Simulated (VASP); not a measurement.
**G0W0 gap of C (Diamond) against strain**

How does the quasiparticle gap of C (Diamond) follow strain, and does the starting functional get the slope right? The cell has space group Fd-3m. The start is a cell from a database of measured crystal structures.

Main program and level: VASP 6.6.1; PBE; plane waves and PAW (C_GW), in the first sound run; inputs show where later runs differ.

## Step 1: Starting point

The structure is cubic, space group Fd-3m (No. 227). The conventional cell has a = 3.567 Å, b = 3.567 Å, c = 3.567 Å, α = 90.00°, β = 90.00°, γ = 90.00°. C has 4 C at 1.54 Å nearest.

Structure file:

```cif
data_structure
_symmetry_space_group_name_H-M 'Fd-3m:1'
_symmetry_Int_Tables_number 227
_cell_length_a 3.5667
_cell_length_b 3.5667
_cell_length_c 3.5667
_cell_angle_alpha 90.000
_cell_angle_beta 90.000
_cell_angle_gamma 90.000
_cell_volume 45.37
loop_
_atom_site_label
_atom_site_type_symbol
_atom_site_symmetry_multiplicity
_atom_site_Wyckoff_symbol
_atom_site_fract_x
_atom_site_fract_y
_atom_site_fract_z
_atom_site_occupancy
C1 C 8 a 0.25000 0.25000 0.25000 1
```

## Step 2: Ground state

The orbitals come from a self-consistent PBE run with a tight EDIFF and a narrow smearing. KPOINTS_OPT adds the bands along a path, which shows whether the mesh holds the band edges.

The input, INCAR:

```
SYSTEM = C
PREC = Accurate
ENCUT = 440
EDIFF = 1E-08
NELM = 100
ISMEAR = 0
SIGMA = 0.01
LREAL = .FALSE.
ALGO = Normal
GGA = PE
NBANDS = 10
LORBIT = 11
LWAVE = .TRUE.
LCHARG = .FALSE.
KPAR = 8
```

The input, POSCAR:

```
C
1.0
    0.0000000000      1.7833700000      1.7833700000
    1.7833700000      0.0000000000      1.7833700000
    1.7833700000      1.7833700000      0.0000000000
C
2
Direct
    0.7500000000      0.7500000000      0.7500000000
    0.5000000000      0.5000000000      0.5000000000
```

The input, KPOINTS:

```
Automatic mesh
0
Gamma
8 8 8
0 0 0
```

The input, KPOINTS_OPT:

```
Line mode
12
Line-mode
Reciprocal
  0.00000000   0.00000000   0.00000000 GAMMA
  0.50000000   0.00000000   0.50000000 X

  0.50000000   0.00000000   0.50000000 X
  0.50000000   0.25000000   0.75000000 W

  0.50000000   0.25000000   0.75000000 W
  0.37500000   0.37500000   0.75000000 K

  0.37500000   0.37500000   0.75000000 K
  0.00000000   0.00000000   0.00000000 GAMMA

  0.00000000   0.00000000   0.00000000 GAMMA
  0.50000000   0.50000000   0.50000000 L

  0.50000000   0.50000000   0.50000000 L
  0.62500000   0.25000000   0.62500000 U

  0.62500000   0.25000000   0.62500000 U
  0.50000000   0.25000000   0.75000000 W

  0.50000000   0.25000000   0.75000000 W
  0.50000000   0.50000000   0.50000000 L

  0.50000000   0.50000000   0.50000000 L
  0.37500000   0.37500000   0.75000000 K

  0.62500000   0.25000000   0.62500000 U
  0.50000000   0.00000000   0.50000000 X
```

Potentials, in the order of the species: C_GW (PBE family, release 64).

The run is started by

```sh
$ mpirun -np 8 vasp_std
```

The log of the run:

```text
[banner, memory and clock lines left out]
running    8 mpi-ranks, on    1 nodes
 distrk:  each k-point on    1 cores,    8 groups
 distr:  one band on    1 cores,    1 groups

 POSCAR found type information on POSCAR C
 POSCAR found :  1 types and       2 ions
|                                                                             |
|           W    W    AA    RRRRR   N    N  II  N    N   GGGG   !!!           |
|           W    W   A  A   R    R  NN   N  II  NN   N  G    G  !!!           |
|           W    W  A    A  R    R  N N  N  II  N N  N  G       !!!           |
|           W WW W  AAAAAA  RRRRR   N  N N  II  N  N N  G  GGG   !            |
|           WW  WW  A    A  R   R   N   NN  II  N   NN  G    G                |
|           W    W  A    A  R    R  N    N  II  N    N   GGGG   !!!           |
|                                                                             |
|     For optimal performance we recommend to set                             |
|       NCORE = 2 up to number-of-cores-per-socket                            |
|     NCORE specifies how many cores store one orbital (NPAR=cpu/NCORE).      |
|     This setting can greatly improve the performance of VASP for DFT.       |
|     The default, NCORE=1 might be grossly inefficient on modern             |
|     multi-core architectures or massively parallel machines. Do your        |
|     Unfortunately you need to use the default for GW and RPA                |
|     calculations (for HF NCORE is supported but not extensively tested      |
|     yet).                                                                   |
|                                                                             |

 LDA part: xc-table for (Slater+PW92), standard interpolation
 POSCAR, INCAR and KPOINTS ok, starting setup
 FFT: planning ... GRIDC
 FFT: planning ... GRID_SOFT
 FFT: planning ... GRID
 WAVECAR not read
 entering main loop
       N       E                     dE             d eps       ncg     rms          rms(c)
DAV:   1     0.116137133578E+02    0.11614E+02   -0.44003E+03   596   0.692E+02
DAV:   2    -0.182342438263E+02   -0.29848E+02   -0.28175E+02   766   0.191E+02
DAV:   3    -0.188163115771E+02   -0.58207E+00   -0.57929E+00   712   0.201E+01
DAV:   4    -0.188179911018E+02   -0.16795E-02   -0.16794E-02   664   0.122E+00
DAV:   5    -0.188179979174E+02   -0.68157E-05   -0.68155E-05   696   0.775E-02    0.479E+00
DAV:   6    -0.183300894211E+02    0.48791E+00   -0.26583E-01   806   0.502E+00    0.263E+00
DAV:   7    -0.181636172507E+02    0.16647E+00   -0.30819E-01   826   0.518E+00    0.360E-01
DAV:   8    -0.181651540925E+02   -0.15368E-02   -0.63770E-03   612   0.836E-01    0.496E-02
DAV:   9    -0.181652198395E+02   -0.65747E-04   -0.89651E-05   762   0.110E-01    0.175E-02
DAV:  10    -0.181652360483E+02   -0.16209E-04   -0.15180E-05   614   0.391E-02    0.156E-03
DAV:  11    -0.181652363097E+02   -0.26147E-06   -0.34198E-07   752   0.602E-03    0.393E-04
DAV:  12    -0.181652363905E+02   -0.80730E-07   -0.66547E-09   608   0.102E-03    0.282E-05
DAV:  13    -0.181652363926E+02   -0.21726E-08   -0.46163E-11   338   0.852E-05
   1 F= -.18165236E+02 E0= -.18165236E+02  d E =-.457208E-59
 Start KPOINTS_OPT (optional k-point list driver)
k-point batch [1-29\120]
       N       E                     dE             ncg
DAV:   1     0.106124973157E+04   -0.95178E+04      596
DAV:   2     0.186320541599E+03   -0.87493E+03      792
DAV:   3     0.174097986588E+03   -0.12223E+02      700
DAV:   4     0.174058855662E+03   -0.39131E-01      638
DAV:   5     0.174058686951E+03   -0.16871E-03      698
DAV:   6     0.174058685901E+03   -0.10493E-05      684
DAV:   7     0.174058685893E+03   -0.83378E-08      702
[...]
k-point batch [117-120\120]
       N       E                     dE             ncg
DAV:   1     0.989792929080E+04   -0.15130E+04       80
DAV:   2     0.978980406001E+04   -0.10813E+03      116
DAV:   3     0.978812756987E+04   -0.16765E+01       92
DAV:   4     0.978812110606E+04   -0.64638E-02       98
DAV:   5     0.978812108696E+04   -0.19094E-04      104
DAV:   6     0.978812108694E+04   -0.22686E-07      104
DAV:   7     0.978812108694E+04   -0.10914E-09      104
 writing wavefunctions
```

Wall time 2 s (8 MPI ranks of Intel Xeon 6975P-C (Granite Rapids), shared host); peak memory 0.85 GiB.

The logs omit lines about the potential files and the build; timing stands in the text.

From OUTCAR (step 2):

```text
ion  position               nearest neighbor table
   1  0.750  0.750  0.750-   2 1.54   2 1.54   2 1.54   2 1.54
   2  0.500  0.500  0.500-   1 1.54   1 1.54   1 1.54   1 1.54

  LATTYP: Found a face centered cubic cell.
 ALAT       =     3.5667400000

 Subroutine GETGRP returns: Found 48 space group operations
 (whereof 24 operations were pure point group operations)

The static configuration has the point symmetry T_d .
 The point group associated with its full space group is O_h .

 Found     29 irreducible k-points:

   k-points           NKPTS =     29   k-points in BZ     NKDIM =     29   number of bands    NBANDS=     10

   dimension x,y,z NGX =    18 NGY =   18 NGZ =   18
   dimension x,y,z NGXF=    36 NGYF=   36 NGZF=   36

   ENCUT  =  440.0 eV  32.34 Ry    5.69 a.u.   4.31  4.31  4.31*2*pi/ulx,y,z

   NELECT =       8.0000    total number of electrons

 k-points in reciprocal lattice and weights: Automatic mesh
   0.00000000  0.00000000  0.00000000       0.002
   0.12500000  0.00000000  0.00000000       0.016
   0.25000000  0.00000000  0.00000000       0.016
   0.37500000  0.00000000  0.00000000       0.016
   0.50000000  0.00000000  0.00000000       0.008
   0.12500000  0.12500000  0.00000000       0.012
   0.25000000  0.12500000  0.00000000       0.047
   0.37500000  0.12500000  0.00000000       0.047
   0.50000000  0.12500000  0.00000000       0.047
[...]
-0.37500000  0.50000000  0.12500000       0.023
  -0.25000000  0.50000000  0.25000000       0.012

 average (electrostatic) potential at core
       1 -45.3637       2 -45.3637

 E-fermi :   9.8740

 k-point     1 :       0.0000    0.0000    0.0000
  band No.  band energies     occupation
      1     -11.7117      2.00000
      2       9.7616      2.00000
      3       9.7616      2.00000
      4       9.7616      2.00000
      5      15.3547      0.00000
      6      15.3547      0.00000
      7      15.3547      0.00000
      8      23.0803      0.00000
      9      29.0581      0.00000
    ...

 k-point     2 :       0.1250    0.0000    0.0000
  band No.  band energies     occupation
      1     -11.2797      2.00000
      2       7.3575      2.00000
      3       9.1125      2.00000
      4       9.1125      2.00000
      5      16.2139      0.00000
      6      16.2139      0.00000
      7      16.6402      0.00000
      8      23.4503      0.00000
      9      29.7104      0.00000
    ...

 k-point     3 :       0.2500    0.0000    0.0000
  band No.  band energies     occupation
      1      -9.9971      2.00000
      2       3.1782      2.00000
      3       8.0195      2.00000
      4       8.0195      2.00000
      5      17.5539      0.00000
      6      17.5539      0.00000
      7      17.9062      0.00000
      8      24.3944      0.00000
      9      30.4784      0.00000
    ...

  Total       -0.2796796     -0.2796796     -0.2796796      0.0000000      0.0000000      0.0000000
  in kB      -39.5018151    -39.5018151    -39.5018151      0.0000000      0.0000000      0.0000000
  external PRESSURE =     -39.5018151 kB  Pullay stress =       0.0000000 kB

  energy-cutoff  :      440.00
  volume of cell :       11.34
      direct lattice vectors                 reciprocal lattice vectors
     0.000000000  1.783370000  1.783370000    -0.280368067  0.280368067  0.280368067
     1.783370000  0.000000000  1.783370000     0.280368067 -0.280368067  0.280368067
     1.783370000  1.783370000  0.000000000     0.280368067  0.280368067 -0.280368067

 POSITION                                       TOTAL-FORCE (eV/Angst)
 -----------------------------------------------------------------------------------
      2.67505      2.67505      2.67505         0.000000      0.000000      0.000000
      1.78337      1.78337      1.78337        -0.000000     -0.000000     -0.000000
 -----------------------------------------------------------------------------------
    total drift:                                0.000000     -0.000000      0.000000

  FREE ENERGIE OF THE ION-ELECTRON SYSTEM (eV)
  ---------------------------------------------------
  free  energy   TOTEN  =       -18.1652363926 eV

  energy  without entropy=      -18.1652363926  energy(sigma->0) =      -18.16523639

 total charge
# of ion       s       p       d       tot
------------------------------------------
    1        0.802   1.714   0.000   2.516
    2        0.802   1.714   0.000   2.516
--------------------------------------------------
tot          1.605   3.427   0.000   5.032

[... 3 further parts left out ...]
```

This step gave:

```
free energy (TOTEN)               : -18.17 eV
Fermi energy                      : 9.874 eV
pressure                          : -3.950 GPa
least gap on mesh and path        : 4.130 eV
least direct gap on mesh and path : 5.593 eV
```

The highest empty bands on the path are converged less tightly, to about 0.1 eV. Electronic bands along the path, in eV, zero at the valence-band top; v1 is the highest filled band, c1 the lowest empty one:

| point | v3 | v2 | v1 | c1 | c2 | c3 | c4 |
| --- | --- | --- | --- | --- | --- | --- | --- |
| Γ | 0.00 | 0.00 | 0.00 | 5.59 | 5.59 | 5.59 | 13.32 |
| 0.45 of the way | -3.84 | -3.72 | -3.72 | 4.57 | 10.89 | 10.89 | 10.99 |
| X | -12.76 | -6.29 | -6.29 | 4.76 | 4.76 | 16.81 | 16.81 |
| 0.45 of the way | -12.48 | -7.17 | -7.17 | 6.54 | 6.54 | 15.80 | 15.80 |
| W | -11.97 | -8.31 | -8.31 | 10.63 | 10.63 | 12.32 | 12.32 |
| 0.45 of the way | -11.66 | -9.01 | -6.77 | 7.76 | 10.84 | 13.31 | 14.15 |
| K | -11.73 | -9.31 | -5.36 | 5.68 | 10.75 | 14.37 | 15.63 |
| 0.45 of the way | -7.14 | -6.15 | -2.07 | 8.55 | 8.62 | 10.65 | 13.66 |
| Γ | 0.00 | 0.00 | 0.00 | 5.59 | 5.59 | 5.59 | 13.32 |
| 0.55 of the way | -7.36 | -1.91 | -1.91 | 7.97 | 7.97 | 8.29 | 14.82 |
| L | -13.37 | -2.79 | -2.79 | 8.46 | 8.46 | 8.84 | 15.70 |
| 0.45 of the way | -12.73 | -5.43 | -3.77 | 7.34 | 10.49 | 11.31 | 15.17 |
| U | -11.73 | -9.31 | -5.36 | 5.68 | 10.75 | 14.37 | 15.63 |
| 0.55 of the way | -11.66 | -9.01 | -6.77 | 7.76 | 10.84 | 13.31 | 14.15 |
| W | -11.97 | -8.31 | -8.31 | 10.63 | 10.63 | 12.32 | 12.32 |
| 0.45 of the way | -12.19 | -6.74 | -5.00 | 8.40 | 9.60 | 13.45 | 14.65 |
| L | -13.37 | -2.79 | -2.79 | 8.46 | 8.46 | 8.84 | 15.70 |
| 0.55 of the way | -12.46 | -6.31 | -4.08 | 6.99 | 11.22 | 12.16 | 14.70 |
| K | -11.73 | -9.31 | -5.36 | 5.68 | 10.75 | 14.37 | 15.63 |
| jump to U | -11.73 | -9.31 | -5.36 | 5.68 | 10.75 | 14.37 | 15.63 |
| 0.45 of the way | -12.45 | -7.75 | -6.00 | 5.04 | 6.99 | 16.00 | 16.40 |
| X | -12.76 | -6.29 | -6.29 | 4.76 | 4.76 | 16.81 | 16.81 |

The electronic bands as a text plot (rows in eV, shown from -8.0 to 10.1 only):

```
    9.8 |   ++              + +            +       ++  +  +
    9.0 |                     +         ++++     +  ++++++    +
    8.2 |  +  +     +       ++        ++++++         +++++
    7.5 |              +   +  ++     +      +             +
    6.7 | +    +          +    ++  +++       +  +          ++  +
    6.0 |+      +  +    ++      ++ +          ++             +
    5.2 |+++      +               +                           +++
    4.5 |   ++++++                                              +
    3.7 |
    3.0 |
    2.2 |
    1.4 |
    0.7 |
   -0.1 |*                      ****
   -0.8 | *                    * *  **
   -1.6 |  *                  * *  *  *
   -2.3 |   *                * *       **
   -3.1 |   *               *  *    *    ***           ***
   -3.8 |                 **               **         *   **
   -4.6 |    *                *      *       **      *    * *
   -5.4 |    ***        **                  *  *    * *      **
   -6.1 |       ***          **                 *    *     *   **
   -6.9 |     *    *   *     *               *     *
   -7.6 |           *       *         *          *  *          *
         Γ       X    W  K        Γ      L     U  W     L   K|U X
```

The cell has a gap of 4.13 eV on mesh and path and a pressure of -4.0 GPa, which holds the misfit of the given cell and coordinates with this functional, and any error of cutoff, mesh and data sets.

## Step 3: Empty bands

The next step needs empty bands that the ground-state run didn't converge, so the Hamiltonian is diagonalised exactly for NBANDS bands, in a single step. LOPTICS writes the k-derivatives of the orbitals (WAVEDER), which give the long-wavelength limit of the screening.

The input, INCAR:

```
SYSTEM = C
PREC = Accurate
ENCUT = 440
ISMEAR = 0
SIGMA = 0.01
LREAL = .FALSE.
GGA = PE
NBANDS = 48
ALGO = Exact
NELM = 1
LWAVE = .TRUE.
LCHARG = .FALSE.
LOPTICS = .TRUE.
NEDOS = 1000
CSHIFT = 0.1
```

POSCAR is that of step 2.

KPOINTS is that of step 2.

The run is started by

```sh
$ mpirun -np 8 vasp_std
```

The log of the run:

```text
[banner, memory and clock lines left out]
running    8 mpi-ranks, on    1 nodes
 distrk:  each k-point on    8 cores,    1 groups
 distr:  one band on    1 cores,    8 groups

 POSCAR found type information on POSCAR C
 POSCAR found :  1 types and       2 ions
 [... a notice as in an earlier step ...]

 LDA part: xc-table for (Slater+PW92), standard interpolation
 found WAVECAR, reading the header
  number of bands has changed, file:    10 present:    48
  trying to continue reading WAVECAR, but it might fail
 POSCAR, INCAR and KPOINTS ok, starting setup
 FFT: planning ... GRIDC
 FFT: planning ... GRID_SOFT
 FFT: planning ... GRID
 reading WAVECAR
 random initialization beyond band           10
 the WAVECAR file was read successfully
 initial charge from wavefunction
 entering main loop
       N       E                     dE             d eps       ncg     rms          rms(c)
DIA:   1    -0.181652363910E+02   -0.18165E+02    0.00000E+00     0   0.000E+00
   1 F= -.18165236E+02 E0= -.18165236E+02  d E =-.196742E-90
 writing wavefunctions
 optical routines
 imaginary and real dielectric function
 recalculating local potential from charge density
 direction            1
 direction            2
 direction            3
```

It took 2 s on 8 MPI ranks; peak memory 0.81 GiB; 9.1 s of CPU time.

Parts of OUTCAR (step 3):

```text
 Found     29 irreducible k-points:

   k-points           NKPTS =     29   k-points in BZ     NKDIM =     29   number of bands    NBANDS=     48

   NELECT =       8.0000    total number of electrons

 E-fermi :   9.9025

  Total       -0.2796786     -0.2796786     -0.2796786     -0.0000000     -0.0000000      0.0000000
  in kB      -39.5016724    -39.5016724    -39.5016724     -0.0000000     -0.0000000      0.0000000
  external PRESSURE =     -39.5016724 kB  Pullay stress =       0.0000000 kB

  FREE ENERGIE OF THE ION-ELECTRON SYSTEM (eV)
  ---------------------------------------------------
  free  energy   TOTEN  =       -18.1652363910 eV

  energy  without entropy=      -18.1652363910  energy(sigma->0) =      -18.16523639

 plasma frequency squared (from intraband transitions) (eV^2)
  --------------------------------------------------------------------------------------
       0.000      -0.000      -0.000
      -0.000       0.000      -0.000
       0.000      -0.000       0.000

[... 16 parts as in an earlier step ...]
```

The gap is read on the k-mesh alone, so it is an upper bound where the band edges lie off the mesh.

A gap read on the k-mesh alone can miss the band edges.

Numbers from this step:

```
gap on the k-mesh              : 4.134 eV
least direct gap on the k-mesh : 5.593 eV
```

WAVECAR now holds 48 bands for 8 electrons. Its independent-particle dielectric tensor has xx, yy, zz = 6.0, 6.0, 6.0 on this mesh, which isn't tested for convergence in mesh or bands and lacks local fields.

[end of part 1 of 4]

[Lines on the potential files, build, host, timing and source positions are cut from VASP's logs without a mark.]

[Logs are printed without paths, hosts, clocks, repeated set-up lines and the standing remarks that a program may print on its own settings, such as how far it seeks lower states.]

[Hosts, paths, dates, database ids (printed as entryN), source tags and the programs' standing remarks are cut or masked in the printed files.]

[Pressures printed for these runs are not shown converged in the cutoff: they can be off by several GPa and have the wrong sign.]

[In band tables of VASP the shares of atoms and orbitals are scaled to a sum of 1 inside the atoms' spheres.]
